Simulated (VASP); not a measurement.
# BaCrF6 (R-3m) in VASP: single point with r2SCAN

Aim: the single point of BaCrF6 with r2SCAN.

Everything below comes from runs of VASP 6.6.1. Logs are shortened: lines on timing, memory, paths and dates and some standing lists are left out, and cuts for length are marked.

**1. The cell of the first run**

It takes space group R-3m (No. 166, trigonal). The conventional cell has a = 7.301 Å, b = 7.301 Å, c = 7.111 Å, α = 90.00°, β = 90.00°, γ = 120.00°. Within 3.6 Å of Ba (site symmetry -3m) lie 12 F at 2.69 to 2.99 Å and 2 Cr at 3.56 Å. F (site symmetry m) has 1 Cr at 1.82 Å within 2.4 Å. Cr (site symmetry -3m) has 6 F at 1.82 Å within 2.4 Å.

**2. Single point, r2SCAN**

File POSCAR:

```
BaCrF6
1.0
    3.6505188200      2.1076266400      2.3702468000
   -3.6505188200      2.1076266400      2.3702468000
    0.0000000000     -4.2152532800      2.3702468000
Ba F Cr
1 6 1
Direct
    0.5000000000      0.5000000000      0.5000000000
    0.2600000000      0.8970000000      0.2600000000
    0.2600000000      0.2600000000      0.8970000000
    0.8970000000      0.2600000000      0.2600000000
    0.7400000000      0.1030000000      0.7400000000
    0.1030000000      0.7400000000      0.7400000000
    0.7400000000      0.7400000000      0.1030000000
    0.0000000000      0.0000000000      0.0000000000
```

File INCAR.step1:

```
PREC = Accurate ; ENCUT = 520
ISMEAR = -1 ; SIGMA = 0.0124
LREAL = F ; LASPH = T
NELM = 80 ; NBANDS = 42
GGA = PE ; ALGO = Normal
EDIFF = 1E-4 ; LWAVE = T
LCHARG = F
```

File INCAR.step2:

```
PREC = Accurate ; ENCUT = 520
EDIFF = 1E-6 ; ISMEAR = -1
SIGMA = 0.0124 ; LREAL = F
LASPH = T ; NELM = 80
ALGO = Normal ; ISIF = 2
LWAVE = F ; LCHARG = T
METAGGA = R2SCAN ; LMIXTAU = T
LELF = T ; LVHAR = T
NBANDS = 42 ; ISTART = 1
```

File KPOINTS:

```
Automatic mesh
0
Gamma
  5 5 5
```

Potentials or basis: VASP PAW PBE potentials, release 64 (Ba_sv, F, Cr_pv).

Command:

```sh
$ cat potpaw_PBE.64/Ba_sv/POTCAR potpaw_PBE.64/F/POTCAR potpaw_PBE.64/Cr_pv/POTCAR > POTCAR
$ cp INCAR.step1 INCAR
$ mpirun -np 1 vasp_std > vasp.out
$ cp INCAR.step2 INCAR
$ mpirun -np 1 vasp_std > vasp.out
```

OUTCAR:

```text
PREC = Accurate
   ENCUT = 520
   EDIFF = 1E-6
   ISMEAR = -1
   LREAL = F
   LASPH = T
   NELM = 80
   ISIF = 2
   METAGGA = R2SCAN
   ISTART = 1

 ion  position               nearest neighbor table
   1  0.500  0.500  0.500-   3 2.69   7 2.69   4 2.69   5 2.69   6 2.69   2 2.69   7 2.99   3 2.99
                             6 2.99   5 2.99   2 2.99   4 2.99   8 3.56   8 3.56
   2  0.260  0.897  0.260-   8 1.82   1 2.69   1 2.99
   3  0.260  0.260  0.897-   8 1.82   1 2.69   1 2.99
   4  0.897  0.260  0.260-   8 1.82   1 2.69   1 2.99
   5  0.740  0.103  0.740-   8 1.82   1 2.69   1 2.99
   6  0.103  0.740  0.740-   8 1.82   1 2.69   1 2.99
   7  0.740  0.740  0.103-   8 1.82   1 2.69   1 2.99
   8  0.000  0.000  0.000-   3 1.82   7 1.82   4 1.82   5 1.82   6 1.82   2 1.82   1 3.56   1 3.56

  LATTYP: Found a trigonal (rhomboedric) cell.
 ALAT       =     4.8359518306
 COS(alpha) =    -0.1396582966

  Lattice vectors:

 A1 = (   3.6505188200,   2.1076266400,   2.3702468000)
 A2 = (  -3.6505188200,   2.1076266400,   2.3702468000)
 A3 = (   0.0000000000,  -4.2152532800,   2.3702468000)

Analysis of symmetry for initial positions (statically):
=====================================================================
 Subroutine PRICEL returns:
 Original cell was already a primitive cell.

 Routine SETGRP: Setting up the symmetry group for a
 trigonal (rhombohedral) supercell.

 Subroutine GETGRP returns: Found 12 space group operations
 (whereof 12 operations were pure point group operations)
 out of a pool of 12 trial point group operations.

The static configuration has the point symmetry D_3d.

Analysis of symmetry for dynamics (positions and initial velocities):
=====================================================================
 Subroutine PRICEL returns:
 Original cell was already a primitive cell.

 Routine SETGRP: Setting up the symmetry group for a
 trigonal (rhombohedral) supercell.

 Subroutine GETGRP returns: Found 12 space group operations
 (whereof 12 operations were pure point group operations)
 out of a pool of 12 trial point group operations.

The dynamic configuration has the point symmetry D_3d.

 Subroutine INISYM returns: Found 12 space group operations
 (whereof 12 operations are pure point group operations),
 and found     1 'primitive' translations

[... 104 lines left out ...]
   IBRION =     -1    ionic relax: 0-MD 1-quasi-New 2-CG
   NFREE  =      0    steps in history (QN), initial steepest desc. (CG)
   ISIF   =      2    stress and relaxation
   ISYM   =      2    0-nonsym 1-usesym 2-fastsym
   POTIM  = 0.5000    time-step for ionic-motion
   TEBEG  =    0.0;   TEEND  =   0.0 temperature during run
   PSTRESS=    0.0 pullay stress
   NELECT =      64.0000    total number of electrons
   NUPDOWN=      -1.0000    fix difference up-down
   EMIN   =  10.00;   EMAX   =-10.00  energy-range for DOS
   EFERMI =   0.00;   METHOD = LEGACY
   ISMEAR =    -1;   SIGMA  =   0.01  broadening in eV -4-tet -1-fermi 0-gaus
   EFERMI_NEDOS =   21; number of points for ismear=-14 and -15
   IALGO  =     38    algorithm
   IMIX   =      4    mixing-type and parameters
     AMIX     =   0.40;   BMIX     =  1.00
     AMIX_MAG =   1.60;   BMIX_MAG =  1.00
  volume/ion in A,a.u.               =      13.68        92.30
  Fermi-wavevector in a.u.,A,eV,Ry     =   1.369106  2.587235 25.503463  1.874452
  Thomas-Fermi vector in A             =   2.495011
   LORBIT       =      0    0 simple, 1 ext, 2 COOP (PROOUT), +10 PAW based schemes
   METAGGA = R2SCAN    functional components
   LHFCALC =     F    Hartree Fock is set to
   AEXX    =    0.0000 exact exchange contribution
   IVDW    =     0    specifies the selected vdW correction
   LEPSILON=     F    determine dielectric tensor
   LRPA    =     F    only Hartree local field effects (RPA)
 non-spin polarized calculation
  energy-cutoff  :      520.00
  volume of cell :      109.42
 maximum number of plane-waves:      2967
   NGX = 17   NGY = 17   NGZ = 17

 number of electron      64.0000060 magnetization

 Free energy of the ion-electron system (eV)
  ---------------------------------------------------
  ext. energy  EPLUGINS =         0.00000000
  ---------------------------------------------------
  free energy    TOTEN  =       -85.18737030 eV

  energy without entropy =      -85.18590605  energy(sigma->0) =      -85.18663818

 E-fermi :   1.4760     XC(G=0): -10.3248

 val. band max:        1.4384120112   @ k =   0.2000  -0.0000   0.0000
 cond. band min:       1.4899348894   @ k =   0.0000   0.0000   0.0000
 fundamental gap:      0.0515228782
 Fermi energy:         1.4759697379

 k-point     1 :       0.0000    0.0000    0.0000
  band No.  band energies     occupation
      1     -45.2624      2.00000
      2     -45.2624      2.00000
      3     -44.4211      2.00000
      4     -25.5780      2.00000
      5     -23.6263      2.00000
      6     -23.1265      2.00000
[... 844 lines left out ...]
     41       9.6932      0.00000
     42       9.7886      0.00000

------------------------ aborting loop because EDIFF is reached ----------------------------------------

  FORCE on cell =-STRESS in cart. coord.  units (eV):
  Direction    XX          YY          ZZ          XY          YZ          ZX
  --------------------------------------------------------------------------------------
  -------------------------------------------------------------------------------------
  Total        0.9051738      0.9051726      1.2845226      0.0000000      0.0000000      0.0000000
  in kB       13.2540759     13.2540585     18.8087195      0.0000000      0.0000000      0.0000000
  external PRESSURE =      15.1056180 kB  Pullay stress =       0.0000000 kB

 VOLUME and BASIS-vectors are now :
 -----------------------------------------------------------------------------
  energy-cutoff  :      520.00
  volume of cell :      109.42
      direct lattice vectors                 reciprocal lattice vectors
     3.650518820  2.107626640  2.370246800     0.136966833  0.079077890  0.140632331
    -3.650518820  2.107626640  2.370246800    -0.136966833  0.079077890  0.140632331
     0.000000000 -4.215253280  2.370246800     0.000000000 -0.158155779  0.140632331

 POSITION                                       TOTAL-FORCE (eV/Angst)
 -----------------------------------------------------------------------------------
      0.00000      0.00000      3.55537        -0.000000      0.000000     -0.000000
     -2.32538      1.34256      3.35864        -0.256075      0.147845      0.377913
      0.00000     -2.68512      3.35864        -0.000000     -0.295689      0.377913
      2.32538      1.34256      3.35864         0.256075      0.147845      0.377913
      2.32538     -1.34256      3.75210         0.256075     -0.147845     -0.377913
     -2.32538     -1.34256      3.75210        -0.256075     -0.147845     -0.377913
      0.00000      2.68512      3.75210        -0.000000      0.295689     -0.377913
      0.00000      0.00000      0.00000        -0.000000      0.000000     -0.000000
 -----------------------------------------------------------------------------------
    total drift:                               -0.000000      0.000000     -0.000000

  FREE ENERGIE OF THE ION-ELECTRON SYSTEM (eV)
  ---------------------------------------------------
  free  energy   TOTEN  =       -85.1873702987 eV

  energy  without entropy=      -85.1859060522  energy(sigma->0) =      -85.18663818
```

Run time: 8.7 min. Hardware: 1 thread of AMD EPYC 7R43 (Zen 3), shared host; peak memory 0.22 GiB.

What came out:

```
Free energy            : -85.1874 eV
Pressure               : 1.5 GPa
Largest force          : 0.480 eV/Å
Band gap on the k mesh : 0.05 eV
```

Forces on the atoms (eV/Å):
```
Ba   0.000  0.000  0.000
F   -0.256  0.148  0.378
F    0.000 -0.296  0.378
F    0.256  0.148  0.378
F    0.256 -0.148 -0.378
F   -0.256 -0.148 -0.378
F    0.000  0.296 -0.378
Cr   0.000  0.000  0.000
```

Stress tensor (GPa, compression positive):
```
1.33 0.00 0.00
0.00 1.33 0.00
0.00 0.00 1.88
```

Caveat: the PAW data sets were made with another functional, which shifts forces and pressure a little; spin-orbit coupling is left out, which moves the levels of the heavy elements. Spin polarisation is off, so any magnetic state and its effect on volume and gap are missing.
